## How wide are the two gaps of unstrained germanium?

The conduction band of germanium has two valleys of nearly equal energy, one at Γ and one at L. "Photovoltage spectroscopy of direct and indirect bandgaps of strained Ge1-xSnx thin films on a Ge/Si(001) substrate" (2019, doi:10.1016/j.actamat.2019.04.004) measures the gap to each in an unstrained Ge reference film at 82 K. Ellipsometry on the same sample adds the direct transition E0. What should these three measurements give?

The calculations, made with VASP 6.6.1, treat a perfect bulk crystal with static nuclei. LDA and PBE are expected to nearly close the gap, and r2SCAN to recover part of it. TB-mBJ, a potential built for gaps, should come much closer at modest cost. HSE06 adds screened exact exchange; PBE0 leaves it unscreened and should overshoot in a narrow-gap crystal. The two hybrids took about five CPU hours each on an 8×8×8 mesh, while no run without exact exchange needed more than a quarter of an hour, even on 10×10×10.

The first run uses TB-mBJ at the measured room-temperature cell. A PBE step supplies the starting orbitals, then `METAGGA = MBJ` switches the potential. The gaps are read from the Γ and L lines at the end, as distances from the valence top at 5.0197 eV.

Input file:

```
=== INCAR.step1 ===
SYSTEM = Ge
ALGO = Normal
EDIFF = 1E-5
ENCUT = 520
GGA = PE
ISIF = 2
ISMEAR = 0
KPAR = 2
LASPH = .TRUE.
LCHARG = .FALSE.
LREAL = .FALSE.
LWAVE = .TRUE.
NELM = 80
PREC = Accurate
SIGMA = 0.03
=== INCAR.step2 ===
SYSTEM = Ge
ALGO = Normal
EDIFF = 1E-7
ENCUT = 520
ISIF = 2
ISMEAR = 0
ISTART = 1
KPAR = 2
LASPH = .TRUE.
LCHARG = .FALSE.
LREAL = .FALSE.
LWAVE = .FALSE.
METAGGA = MBJ
NELM = 80
PREC = Accurate
SIGMA = 0.03
=== KPOINTS ===
k-points
0
G
  10 10 10
  0 0 0
=== KPOINTS_OPT (laid for the last step alone) ===
explicit points
101
Reciprocal
 0.0000000000  0.0000000000  0.0000000000 1
 0.0555555556  0.0000000000  0.0555555556 1
 0.1111111111  0.0000000000  0.1111111111 1
 0.1666666667  0.0000000000  0.1666666667 1
 0.2222222222  0.0000000000  0.2222222222 1
 0.2777777778  0.0000000000  0.2777777778 1
[...]
=== POSCAR ===
Ge
1.0
    0.0000000000      2.8289100000      2.8289100000
    2.8289100000      0.0000000000      2.8289100000
    2.8289100000      2.8289100000      0.0000000000
Ge
2
Direct
    0.0000000000      0.0000000000      0.0000000000
    0.2500000000      0.2500000000      0.2500000000
=== PAW datasets ===
Ge_d (PBE set)
```

Launched with:

```
cp INCAR.step1 INCAR
mpirun -np 2 vasp_std > vasp.out
cp INCAR.step2 INCAR
mpirun -np 2 vasp_std > vasp.out
```

What it prints ([...] marks what is left out):

```
--- OSZICAR ---
N       E                     dE             d eps       ncg     rms          rms(c)
[...]
DAV:  25     0.219571746010E+03   -0.19047E-06    0.90881E-13   846   0.490E-06    0.314E-07
DAV:  26     0.219571746005E+03   -0.50222E-08   -0.32829E-13   846   0.288E-06
   1 F= 0.21957175E+03 E0= 0.21957175E+03  d E =-.513520E-21
--- OUTCAR ---
 The point group associated with its full space group is O_h .
 Subroutine INISYM returns: Found 48 space group operations
 Found     47 irreducible k-points:
   k-points           NKPTS =     47   k-points in BZ     NKDIM =     47   number of bands    NBANDS=     18
[...]
 Fermi energy:         5.2056746878
[...]
 val. band max:        5.0197383657   @ k =   0.0000   0.0000   0.0000
 cond. band min:       5.7300209811   @ k =   0.5000   0.0000   0.0000
 fundamental gap:      0.7102826155
[...]
[levels in eV at the symmetry points, from vasprun.xml: the highest filled | the lowest empty]
  Γ    -7.5917   5.0162   5.0162   5.0197  |   5.7747   7.8344   7.8344
  K    -4.1688  -3.0885   0.8694   2.4611  |   6.6296   9.4870  12.7326
  L    -5.5071  -2.3576   3.6508   3.6508  |   5.7344   9.0421   9.0421
  U    -4.1688  -3.0885   0.8695   2.4611  |   6.6296   9.4870  12.7326
  W    -3.5938  -3.5922   1.2782   1.2833  |   9.7385   9.7392  10.0813
  X    -3.6871  -3.6863   2.0296   2.0316  |   6.2344   6.2391  15.0428
  valence top 5.0197, conduction bottom 5.7300 over the mesh and all further points
```

Time: 46 s of wall time (87 s of CPU time) on 2 MPI ranks of Intel Xeon 6975P-C (Granite Rapids), shared host; peak memory 0.2 GiB.

The second adds spin-orbit coupling to PBE through `LSORBIT`, at the PBEsol cell, whose volume is 0.9 % above the measured one.

The input:

```
=== INCAR ===
SYSTEM = Ge
ALGO     = Normal         ! electronic algorithm
EDIFF    = 1E-6           ! SCF threshold, eV
ENCUT    = 520            ! plane-wave cutoff, eV
GGA      = PE             ! functional
GGA_COMPAT= .FALSE.
ISIF     = 2              ! what is computed and relaxed
ISMEAR   = 0              ! smearing method
KPAR     = 4
LASPH    = .TRUE.         ! aspherical terms in the spheres
LCHARG   = .FALSE.        ! write CHGCAR
LNONCOLLINEAR= .TRUE.         ! non-collinear magnetism
LORBIT   = 11             ! projections on sites
LREAL    = .FALSE.        ! projectors in reciprocal space
LSORBIT  = .TRUE.         ! spin-orbit coupling
LWAVE    = .FALSE.        ! write WAVECAR
MAGMOM   = 0 0 0 0 0 0    ! initial moments
NBANDS   = 40             ! bands
NELM     = 80             ! most SCF steps
PREC     = Accurate       ! precision mode
SIGMA    = 0.03           ! smearing width, eV
=== KPOINTS ===
k-points
0
G
  10 10 10
  0 0 0
=== KPOINTS_OPT ===
explicit points
202
Reciprocal
 0.0000000000  0.0000000000  0.0000000000 1
 0.0555555556  0.0000000000  0.0555555556 1
 0.1111111111  0.0000000000  0.1111111111 1
 0.1666666667  0.0000000000  0.1666666667 1
 0.2222222222  0.0000000000  0.2222222222 1
 0.2777777778  0.0000000000  0.2777777778 1
[...]
=== POSCAR ===
Ge
1.0
    0.0000000000      2.8370028273      2.8370028273
    2.8370028273      0.0000000000      2.8370028273
    2.8370028273      2.8370028273      0.0000000000
  Ge
     2
Direct
     0.0000000000000000    0.0000000000000000    0.0000000000000000
     0.2500000000000000    0.2500000000000000    0.2500000000000000
=== PAW datasets ===
Ge_d (PBE set)
[the cell comes from an earlier relaxation]
```

Command:

```
mpirun -np 4 vasp_ncl > vasp.out
```

Output ([...] marks what is left out):

```
--- OUTCAR ---
 The point group associated with its full space group is O_h .
 Subroutine INISYM returns: Found 48 space group operations
 Found     47 irreducible k-points:
[...]
 Fermi energy:         5.0052141695
[...]
 magnetization (x)
# of ion       s       p       d       tot
    1       -0.000  -0.000   0.000  -0.000
    2       -0.000  -0.000  -0.000  -0.000
tot         -0.000  -0.000  -0.000  -0.000
[...]
[levels in eV at the symmetry points, from vasprun.xml: bands up to no. 28 | those above; the bands overlap]
  Γ     4.7149   4.7149   4.8666   4.8666   5.0054   5.0054  |   5.0054   5.0054   7.3181   7.3181
  K    -3.3562  -3.3562   0.6200   0.6200   2.3011   2.3011  |   6.0761   6.0761   8.9798   8.9798
  L    -2.6477  -2.6477   3.4242   3.4242   3.6075   3.6075  |   5.0675   5.0675   8.6058   8.6058
  U    -3.3562  -3.3562   0.6200   0.6200   2.3011   2.3011  |   6.0761   6.0761   8.9798   8.9798
  W    -3.8369  -3.8369   1.0096   1.0096   1.0835   1.0835  |   9.1286   9.1286   9.2640   9.2640
  X    -3.9437  -3.9437   1.8640   1.8640   1.8640   1.8640  |   5.6749   5.6749   5.6749   5.6749
  valence top 5.0054, conduction bottom 5.0054 over the mesh and all further points
```

It took 2.1 min of wall time (7 min of CPU time) on 4 MPI ranks of AMD EPYC 9R14 (Zen 4), shared host; peak memory 0.39 GiB.

Here the Γ line shows four states at 5.0054 eV, half of them filled, so the direct gap is zero by symmetry. The pair at 4.8666 eV is most likely the s-like conduction state, fallen below the valence top. The pair at 4.7149 eV is then the split-off band, 0.29 eV down. Coupling should raise the valence top by a third of that, about 0.10 eV, and the PBE gap to L does shrink by this much, from 0.16 to 0.062 eV.

All levels are collected here. E0 shares its computed values with the direct gap: both are level differences at Γ, since the computed optical spectrum is too spiky on its mesh for peaks to be read.

| quantity | level | computed | CPU time in min (processor) |
| --- | --- | --- | --- |
| Direct gap at Γ; E0 direct transition at Γ (eV) | LDA at the PBEsol cell | 0.00 | 1.5 (EPYC 9R14) |
|  | PBE at the measured (start) cell | 0.034 | 0.62 (Xeon 6975P) |
|  | PBE at the PBEsol cell | 0.00 | 1.6 (EPYC 9R14) |
|  | PBE+SOC at the PBEsol cell | 0.00 | 7 (EPYC 9R14) |
|  | TB-mBJ at the measured (start) cell | 0.75 | 1.5 (Xeon 6975P) |
|  | r2SCAN at the PBEsol cell | 0.32 | 7.8 (EPYC 9R14) |
|  | TB-mBJ at the PBEsol cell | 0.68 | 3 (EPYC 9R14) |
|  | TB-mBJ+SOC at the measured (start) cell | 0.67 | 9.6 (Xeon 6975P) |
|  | TB-mBJ+SOC at the PBEsol cell | 0.59 | 15 (EPYC 9R14) |
|  | HSE06 at the PBEsol cell, 8×8×8 mesh | 0.79 | 310 (EPYC 9R45) |
|  | HSE06+SOC at the PBEsol cell, 4×4×4 mesh | 0.79 | 79 (Xeon 8559C) |
|  | PBE0 at the PBEsol cell, 8×8×8 mesh | 1.31 | 310 (EPYC 9R45) |
| Indirect gap Γ to L (eV) | LDA at the PBEsol cell | 0.039 | 1.5 (EPYC 9R14) |
|  | PBE at the measured (start) cell | 0.18 | 0.62 (Xeon 6975P) |
|  | PBE at the PBEsol cell | 0.16 | 1.6 (EPYC 9R14) |
|  | PBE+SOC at the PBEsol cell | 0.062 | 7 (EPYC 9R14) |
|  | TB-mBJ at the measured (start) cell | 0.71 | 1.5 (Xeon 6975P) |
|  | r2SCAN at the PBEsol cell | 0.41 | 7.8 (EPYC 9R14) |
|  | TB-mBJ at the PBEsol cell | 0.69 | 3 (EPYC 9R14) |
|  | TB-mBJ+SOC at the measured (start) cell | 0.62 | 9.6 (Xeon 6975P) |
|  | TB-mBJ+SOC at the PBEsol cell | 0.60 | 15 (EPYC 9R14) |
|  | HSE06 at the PBEsol cell, 8×8×8 mesh | 0.78 | 310 (EPYC 9R45) |
|  | HSE06+SOC at the PBEsol cell, 4×4×4 mesh | 0.77 | 79 (Xeon 8559C) |
|  | PBE0 at the PBEsol cell, 8×8×8 mesh | 1.34 | 310 (EPYC 9R45) |

HSE06 on the 8×8×8 mesh is the starting point for the estimates: 0.79 eV at Γ and 0.78 eV to L. The run with spin-orbit coupling gives almost the same, but on a 4×4×4 mesh, which has probably widened the gaps by about as much as the coupling narrows them. The direction is shown without coupling: on 6×6×6 HSE06 gives 0.81 eV at Γ and 0.80 eV to L, about 0.02 eV more than on 8×8×8. I therefore subtract the 0.10 eV found with PBE.

The cell matters too. PBEsol leaves the crystal metallic on a mesh and smearing chosen for a semiconductor, which makes its lattice constant less certain. Going to the measured cell raises the TB-mBJ gap by 0.07 to 0.08 eV at Γ and about 0.02 eV at L. With these shifts HSE06 would give about 0.76 and 0.70 eV.

Cooling to 82 K shrinks the lattice by very roughly 0.1 %, worth 0.02 to 0.03 eV at Γ and less than 0.01 eV at L. Against this, the vibrations that remain, mostly zero-point motion, should close either gap by something like 0.05 eV. Exciton binding is only a matter of meV.

My estimates for 82 K are:

- direct gap at Γ: 0.74 ± 0.15 eV
- indirect gap to L: 0.66 ± 0.15 eV

The error bars cover the usual error of a screened hybrid and what remains of the mesh error. They also take in TB-mBJ with spin-orbit coupling at the measured cell, at 0.67 and 0.62 eV. That L lies lower is a weaker prediction, because the expected difference is small and several levels reverse the order.

The paper states no temperature for the ellipsometry. For E0 I therefore assume room temperature, where vibrations close the gap by perhaps 0.1 eV and the measured cell already contains the expansion. That gives 0.66 ± 0.2 eV, the wider bar allowing for the assumption.

The measured values, withheld until now, are these:

| quantity, as the paper describes it | measured | unit | conditions | method | source |
| --- | --- | --- | --- | --- | --- |
| gap: direct gap at Gamma | 0.880 | eV | 82 K | photovoltage spectroscopy | this paper |
| gap: indirect gap (L) | 0.734 | eV | 82 K | photovoltage spectroscopy | this paper |
| critical point: E0 direct transition | 0.805 | eV | – | spectroscopic ellipsometry | this paper |

The paper gives no errors for them. All three estimates hold, but all are low, and the direct gap only just falls inside its bar: 0.74 ± 0.15 eV against 0.880 eV. The gap to L is 0.07 eV too small and E0 about 0.15 eV. The L valley does lie lower, but by 0.146 eV where I expected 0.08 eV.

| level | Direct gap at Γ (eV) | Indirect gap Γ to L (eV) | E0 direct transition at Γ (eV) |
| --- | --- | --- | --- |
| LDA at the PBEsol cell | −0.88 (−100.0 %) | −0.69 (−94.6 %) | −0.81 (−100.0 %) |
| PBE at the measured (start) cell | −0.85 (−96.1 %) | −0.55 (−74.8 %) | −0.77 (−95.7 %) |
| PBE at the PBEsol cell | −0.88 (−100.0 %) | −0.58 (−78.4 %) | −0.81 (−100.0 %) |
| PBE+SOC at the PBEsol cell | −0.88 (−100.0 %) | −0.67 (−91.5 %) | −0.81 (−100.0 %) |
| TB-mBJ at the measured (start) cell | −0.13 (−14.2 %) | −0.019 (−2.6 %) | −0.050 (−6.2 %) |
| r2SCAN at the PBEsol cell | −0.56 (−63.5 %) | −0.32 (−43.5 %) | −0.48 (−60.1 %) |
| TB-mBJ at the PBEsol cell | −0.20 (−23.2 %) | −0.044 (−6.0 %) | −0.13 (−16.1 %) |
| TB-mBJ+SOC at the measured (start) cell | −0.21 (−24.1 %) | −0.11 (−15.1 %) | −0.14 (−17.0 %) |
| TB-mBJ+SOC at the PBEsol cell | −0.29 (−33.0 %) | −0.13 (−18.4 %) | −0.22 (−26.8 %) |
| HSE06 at the PBEsol cell, 8×8×8 mesh | −0.095 (−10.8 %) | +0.046 (+6.3 %) | −0.020 (−2.5 %) |
| HSE06+SOC at the PBEsol cell, 4×4×4 mesh | −0.086 (−9.8 %) | +0.031 (+4.2 %) | −0.011 (−1.4 %) |
| PBE0 at the PBEsol cell, 8×8×8 mesh | +0.43 (+48.5 %) | +0.61 (+82.9 %) | +0.50 (+62.3 %) |

The smallest misses in this table are partly luck. TB-mBJ at the measured cell comes within 0.019 eV of the gap to L only without spin-orbit coupling; with it the miss is 0.11 eV. HSE06 with coupling comes within 0.011 eV of E0, but on the coarse mesh that widens the gap. PBE0 overshoots by 0.43 to 0.61 eV, far more than coupling could mend, and the measured cell would widen the gaps further. Part of the excess is mesh error, since its gap at Γ still fell from 1.37 to 1.31 eV between 6×6×6 and 8×8×8. LDA and PBE lose all or nearly all of the direct gap and about three quarters or more of the gap to L, and r2SCAN recovers less than half of the direct one.

Is the measured direct gap itself too high? The paper finds the same threshold in the germanium buffer under another film, yet its alloy model takes a cited 0.838 eV for crystalline germanium at 82 K. Against that value my estimate would be 0.10 eV low instead of 0.14 eV. The usual low-temperature value, as I recall it, is 0.88 to 0.89 eV, which favours the film measurement.

The shortfall at Γ therefore probably lies in the calculation. The separation of the valleys helps to locate it, because an error in the valence top cancels there. HSE06, shifted to the measured cell, separates them by about 0.06 eV, and TB-mBJ with coupling by 0.05 eV. Both place the Γ valley too low relative to L, though by much less if the values in the paper's alloy model, about 0.10 eV apart, are the right ones. The paper's introduction, however, cites a separation of 136 meV, close to that of the film. Contraction on cooling would add only about 0.02 eV, and leftover mesh error in HSE06 would most likely have widened the separation, which is 0.010 eV on 6×6×6 and 0.004 eV on 8×8×8 at the PBEsol cell. That leaves mainly the functionals and the PAW dataset, besides any difference between the vibrational shifts of the two valleys, which I took as equal. For TB-mBJ the run itself is also in question, since without coupling this potential usually gives, as I recall, a gap of roughly 0.8 eV, not 0.71 eV. Its output also splits the valence top, which should be threefold without coupling, by a few meV; that is a small flaw, too little by itself to account for the difference.

The smaller miss at L supports no such verdict. My allowance for vibrations is nearly as large, and the measured threshold may include the energy of a phonon, roughly 0.03 eV. The paper also mentions a threshold of 0.72 eV for its germanium buffer, though it cites 0.734 eV for the crystal.

E0 raises a different question. The paper says that ellipsometry gives somewhat higher values than photovoltage, and it points to band filling and the fitting model. In this sample E0 is lower, by 0.075 eV. A measurement at room temperature would explain that sign: I had allowed 0.08 eV between 82 K and room temperature, and the usual room-temperature value, again from memory, is about 0.80 eV. The assumed temperature is thus plausible but not proven.

HSE06 with spin-orbit coupling at the measured cell, on at least the 8×8×8 mesh, would replace my added shifts for coupling and cell with a direct result and show how much of the shortfall at Γ remains. The allowances for vibrations and cooling would still be rough.
